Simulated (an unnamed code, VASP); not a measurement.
## AlCl3 in two plane-wave programs

One calculation is typed for both programs; each brings its own data sets. How far apart do they land? The two relaxations start from unlike cells of this crystal (the structure described is the unnamed code's start), so only their ends are compared.

Calculated with the unnamed code; plane waves, with VASP 6.6.1 beside it; PBEsol.

## Step 1: The starting structure

It takes space group C2/m (No. 12, monoclinic). Conventional cell: a = 5.914 Å, b = 10.234 Å, c = 6.148 Å, α = 90.00°, β = 108.25°, γ = 90.00°. Nearest to Cl lie 2 Al at 2.31 Å. Al has 6 Cl at 2.31 Å nearest. Farther neighbours and most contacts between anions are not listed.

## Step 2: VASP: relaxation of cell and atoms, PBEsol

The relaxed volume is the usual yardstick between codes: in a stiff, nearly cubic crystal its relative difference is about their pressure difference at one cell divided by the bulk modulus.

Lines of VASP's logs that name or quote its potential files are left out.

Contents of INCAR:

```
SYSTEM = AlCl3
PREC = Accurate
ENCUT = 500
EDIFF = 1E-07
NELM = 120
ISMEAR = 0
SIGMA = 0.01
LREAL = .FALSE.
ALGO = Normal
GGA = PS
NBANDS = 32
LORBIT = 11
LWAVE = .FALSE.
LCHARG = .FALSE.
ISIF = 3
IBRION = 2
NSW = 80
EDIFFG = -0.005
LASPH = .TRUE.
GGA_COMPAT = .FALSE.
NELMIN = 4
EFERMI = MIDGAP
KPAR = 2
```

Contents of POSCAR:

```
AlCl3
1.0
    2.9626457232     -5.1333593296      0.0036801397
    2.9626457232      5.1333593296      0.0036801397
   -1.9218332142      0.0000000000      6.1916662305
Cl Al
6 2
Direct
    0.7898925059      0.7898925059      0.7851863650
    0.2101074941      0.2101074941      0.2148136350
    0.4308824108      0.0718597815      0.7857119949
    0.9281402185      0.5691175892      0.2142880051
    0.5691175892      0.9281402185      0.2142880051
    0.0718597815      0.4308824108      0.7857119949
    0.1665600107      0.8334399893      0.0000000000
    0.8334399893      0.1665600107      0.0000000000
```

Contents of KPOINTS:

```
Automatic mesh
0
Gamma
4 4 3
0 0 0
```

PAW data sets: Cl and Al (PBE family, release 64).

Started as:

```sh
$ mpirun -np 2 vasp_std
```

Numbers of over 12 decimals in the logs are rounded to 6 here.

What it wrote:

```text
[banner, memory and clock lines left out]
running    2 mpi-ranks, on    1 nodes
 distrk:  each k-point on    1 cores,    2 groups
 distr:  one band on    1 cores,    1 groups

 POSCAR found type information on POSCAR ClAl
 POSCAR found :  2 types and       8 ions
|                                                                             |
|               ----> ADVICE to this user running VASP <----                  |
|                                                                             |
|     You enforced a specific xc type in the INCAR file but a different       |
|     [... a line on the potential file left out ...]
|     I HOPE YOU KNOW WHAT YOU ARE DOING!                                     |
|                                                                             |

 LDA part: xc-table for (Slater+PW92), standard interpolation
 POSCAR, INCAR and KPOINTS ok, starting setup
 FFT: planning ... GRIDC
 FFT: planning ... GRID_SOFT
 FFT: planning ... GRID
 WAVECAR not read
 entering main loop
       N       E                     dE             d eps       ncg     rms          rms(c)
DAV:   1     0.311061825397E+03    0.31106E+03   -0.20271E+04  1088   0.125E+03
DAV:   2    -0.615749619055E+01   -0.31722E+03   -0.30481E+03  1464   0.231E+02
DAV:   3    -0.326358662227E+02   -0.26478E+02   -0.26353E+02  1360   0.777E+01
DAV:   4    -0.331196314845E+02   -0.48377E+00   -0.48310E+00  1360   0.122E+01
DAV:   5    -0.331330749385E+02   -0.13443E-01   -0.13440E-01  1344   0.210E+00    0.118E+01
DAV:   6    -0.325839002053E+02    0.54917E+00   -0.90901E-01  1360   0.393E+00    0.708E+00
DAV:   7    -0.325116124792E+02    0.72288E-01   -0.53015E-01  1352   0.306E+00    0.207E+00
DAV:   8    -0.325083930653E+02    0.32194E-02   -0.54480E-02  1344   0.109E+00    0.485E-01
DAV:   9    -0.325083463333E+02    0.46732E-04   -0.22790E-03  1352   0.245E-01    0.157E-01
DAV:  10    -0.325083058511E+02    0.40482E-04   -0.11041E-03  1344   0.152E-01    0.757E-02
DAV:  11    -0.325082910156E+02    0.14836E-04   -0.55194E-05  1352   0.411E-02    0.224E-02
DAV:  12    -0.325083012082E+02   -0.10193E-04   -0.17953E-05  1368   0.198E-02    0.172E-02
DAV:  13    -0.325083061388E+02   -0.49306E-05   -0.53244E-06  1336   0.124E-02    0.517E-03
DAV:  14    -0.325083062692E+02   -0.13033E-06   -0.39535E-07  1272   0.330E-03    0.160E-03
DAV:  15    -0.325083062860E+02   -0.16876E-07   -0.83464E-08   944   0.153E-03
   1 F= -.32508306E+02 E0= -.32508306E+02  d E =-.325083E+02
[...]
2 F= -.32508316E+02 E0= -.32508316E+02  d E =-.943755E-05
[...]
3 F= -.32508316E+02 E0= -.32508316E+02  d E =-.960414E-05
 curvature:  -0.53 expect dE=-0.578E-05 dE for cont linesearch -0.291E-07
 trial: gam= 0.70074 g(F)=  0.726E-05 g(S)=  0.357E-05 ort =-0.957E-06 (trialstep = 0.100E+01)
 search vector abs. value=  0.177E-04
 bond charge predicted
       N       E                     dE             d eps       ncg     rms          rms(c)
DAV:   1    -0.325083215204E+02   -0.55775E-05   -0.14386E-03  1136   0.166E-01    0.235E-02
DAV:   2    -0.325083256611E+02   -0.41407E-05   -0.75880E-05  1360   0.453E-02    0.990E-03
DAV:   3    -0.325083246670E+02    0.99415E-06   -0.12644E-06  1336   0.721E-03    0.685E-03
DAV:   4    -0.325083238976E+02    0.76941E-06   -0.21352E-06  1360   0.744E-03    0.284E-03
DAV:   5    -0.325083238542E+02    0.43431E-07   -0.33041E-07  1232   0.301E-03
   4 F= -.32508324E+02 E0= -.32508324E+02  d E =-.796397E-05
 trial-energy change:   -0.000008  1 .order   -0.000008   -0.000010   -0.000005
 step:   2.1068(harm=  2.1068)  dis= 0.00096  next Energy=   -32.508327 (dE=-0.107E-04)
 reached required accuracy - stopping structural energy minimisation
```

Hardware: 2 MPI ranks of Intel Xeon Platinum 8375C at 2.90GHz (Ice Lake), shared host.

Parts of OUTCAR (step 2):

```text
ion  position               nearest neighbor table
   1  0.790  0.790  0.785-   7 2.32   8 2.32
   2  0.210  0.210  0.215-   7 2.32   8 2.32
   3  0.431  0.072  0.786-   7 2.32   8 2.32
   4  0.928  0.569  0.214-   7 2.32   8 2.32
   5  0.569  0.928  0.214-   8 2.32   7 2.32
   6  0.072  0.431  0.786-   8 2.32   7 2.32
   7  0.167  0.833  0.000-   3 2.32   4 2.32   5 2.32   6 2.32   1 2.32   2 2.32
   8  0.833  0.167  0.000-   5 2.32   6 2.32   3 2.32   4 2.32   1 2.32   2 2.32

  LATTYP: Found a base centered monoclinic cell.
 ALAT       =     5.9252960178
 B/A-ratio  =     1.7326929538
 C/A-ratio  =     1.0941340662
 COS(beta)  =    -0.2952522642

 Subroutine GETGRP returns: Found  4 space group operations
 (whereof  4 operations were pure point group operations)

The static configuration has the point symmetry C_2h.

 Found     17 irreducible k-points:

   k-points           NKPTS =     17   k-points in BZ     NKDIM =     17   number of bands    NBANDS=     32

   dimension x,y,z NGX =    48 NGY =   48 NGZ =   48
   dimension x,y,z NGXF=    96 NGYF=   96 NGZF=   96

   ENCUT  =  500.0 eV  36.75 Ry    6.06 a.u.  10.81 10.81 11.82*2*pi/ulx,y,z

   NELECT =      48.0000    total number of electrons

 k-points in reciprocal lattice and weights: Automatic mesh
   0.00000000  0.00000000  0.00000000       0.021
   0.25000000 -0.00000000  0.00000000       0.083
   0.50000000 -0.00000000  0.00000000       0.042
   0.25000000  0.25000000  0.00000000       0.042
   0.50000000  0.25000000  0.00000000       0.083
  -0.25000000  0.25000000  0.00000000       0.042
   0.50000000  0.50000000  0.00000000       0.021
   0.00000000  0.00000000  0.33333333       0.042
   0.25000000 -0.00000000  0.33333333       0.083
[...]
-0.25000000  0.50000000  0.33333333       0.083
  -0.25000000 -0.25000000  0.33333333       0.042

 average (electrostatic) potential at core
       1 -93.3283       2 -93.3283       3 -93.3277       4 -93.3277       5 -93.3277
       6 -93.3277       7 -78.2979       8 -78.2979

 E-fermi :   3.1682

 k-point     1 :       0.0000    0.0000    0.0000
  band No.  band energies     occupation
    ...
     20       0.1712      2.00000
     21       0.2056      2.00000
     22       0.2404      2.00000
     23       0.3542      2.00000
     24       0.3606      2.00000
     25       5.8807      0.00000
     26       6.0089      0.00000
     27       7.6452      0.00000
     28       8.6228      0.00000
     29       9.1383      0.00000
    ...

 k-point     2 :       0.2500   -0.0000    0.0000
  band No.  band energies     occupation
    ...
     20      -0.3811      2.00000
     21      -0.0891      2.00000
     22       0.1620      2.00000
     23       0.2717      2.00000
     24       0.2957      2.00000
     25       6.1892      0.00000
     26       6.3971      0.00000
     27       8.2076      0.00000
     28       8.2490      0.00000
     29       8.8084      0.00000
    ...

 k-point     3 :       0.5000   -0.0000    0.0000
  band No.  band energies     occupation
    ...
     20      -0.1855      2.00000
     21      -0.1507      2.00000
     22      -0.1424      2.00000
     23       0.1537      2.00000
     24       0.4133      2.00000
     25       6.1287      0.00000
     26       6.6390      0.00000
     27       8.4383      0.00000
     28       8.4725      0.00000
     29       8.7310      0.00000
    ...

  Total       -0.0090392     -0.0148117      0.0072467      0.0000000      0.0000000      0.0046400
  in kB       -0.0768238     -0.1258845      0.0615893      0.0000000      0.0000000      0.0394354
  external PRESSURE =      -0.0470397 kB  Pullay stress =       0.0000000 kB

  energy-cutoff  :      500.00
  volume of cell :      188.51
      direct lattice vectors                 reciprocal lattice vectors
     2.963873627 -5.133578929  0.003830200     0.168630502 -0.097397938  0.052348083
     2.963873627  5.133578929  0.003830200     0.168630502  0.097397938  0.052348083
    -1.922317095  0.000000000  6.192419623    -0.000208606  0.000000000  0.161423006

 POSITION                                       TOTAL-FORCE (eV/Angst)
 -----------------------------------------------------------------------------------
      3.17296      0.00000      4.86903         0.000518      0.000000      0.002347
      0.83247      0.00000      1.33105        -0.000518      0.000000     -0.002347
     -0.02031     -1.84270      4.86758        -0.000364      0.000126      0.002328
      4.02574     -1.84270      1.33250         0.000364      0.000126     -0.002328
      4.02574      1.84270      1.33250         0.000364     -0.000126     -0.002328
     -0.02031      1.84270      4.86758        -0.000364     -0.000126      0.002328
      1.04156      3.42327      6.19625        -0.000000     -0.002889     -0.000000
      1.04156     -3.42327      6.19625         0.000000      0.002889      0.000000
 -----------------------------------------------------------------------------------
    total drift:                               -0.000000      0.000000     -0.000000

  FREE ENERGIE OF THE ION-ELECTRON SYSTEM (eV)
  ---------------------------------------------------
  free  energy   TOTEN  =       -32.5083238542 eV

  energy  without entropy=      -32.5083238542  energy(sigma->0) =      -32.50832385

 reached required accuracy - stopping structural energy minimisation

 total charge
# of ion       s       p       d       tot
------------------------------------------
    1        1.592   3.536   0.000   5.128
    2        1.592   3.536   0.000   5.128
    3        1.592   3.536   0.000   5.128
    4        1.592   3.536   0.000   5.128
    5        1.592   3.536   0.000   5.128
    6        1.592   3.536   0.000   5.128
    7        0.313   0.329   0.000   0.643
    8        0.313   0.329   0.000   0.643
--------------------------------------------------
tot         10.179  21.874   0.000  32.054

[... 3 further parts left out ...]
```

CONTCAR:

```
AlCl3
   1.00000000000000
     2.9638736267414627   -5.1335789291601932    0.0038302000275851
     2.9638736267414627    5.1335789291601932    0.0038302000275851
    -1.9223170954650022    0.0000000000000000    6.1924196232158160
  Cl              Al
     6     2
Direct
     0.7899415123339960    0.7899415123339960    0.7853113384778273
     0.2100584876660039    0.2100584876660039    0.2146886615221728
     0.4308583342879886    0.0719075347960320    0.7857428886119182
     0.9280924652039679    0.5691416657120115    0.2142571113880818
     0.5691416657120115    0.9280924652039679    0.2142571113880818
     0.0719075347960320    0.4308583342879886    0.7857428886119182
     0.1665806404937959    0.8334193595062042    1.0000000000000000
     0.8334193595062042    0.1665806404937959    1.0000000000000000
```

The gap is read on the k-mesh alone, so it is an upper bound where the band edges lie off the mesh. The run keeps the 4 symmetry operations of its start, so it cannot find a distortion of lower symmetry.

[end of part 1 of 2]

[Lines on the potential files, build, host, timing and source positions are cut from VASP's logs without a mark.]

[Logs are printed without paths, hosts, clocks, repeated set-up lines and the standing remarks that a program may print on its own settings, such as how far it seeks lower states.]

[Hosts, paths, dates, database ids (printed as entryN), source tags and the programs' standing remarks are cut or masked in the printed files.]

[VASP runs that did not converge can be left out without a line of their own.]
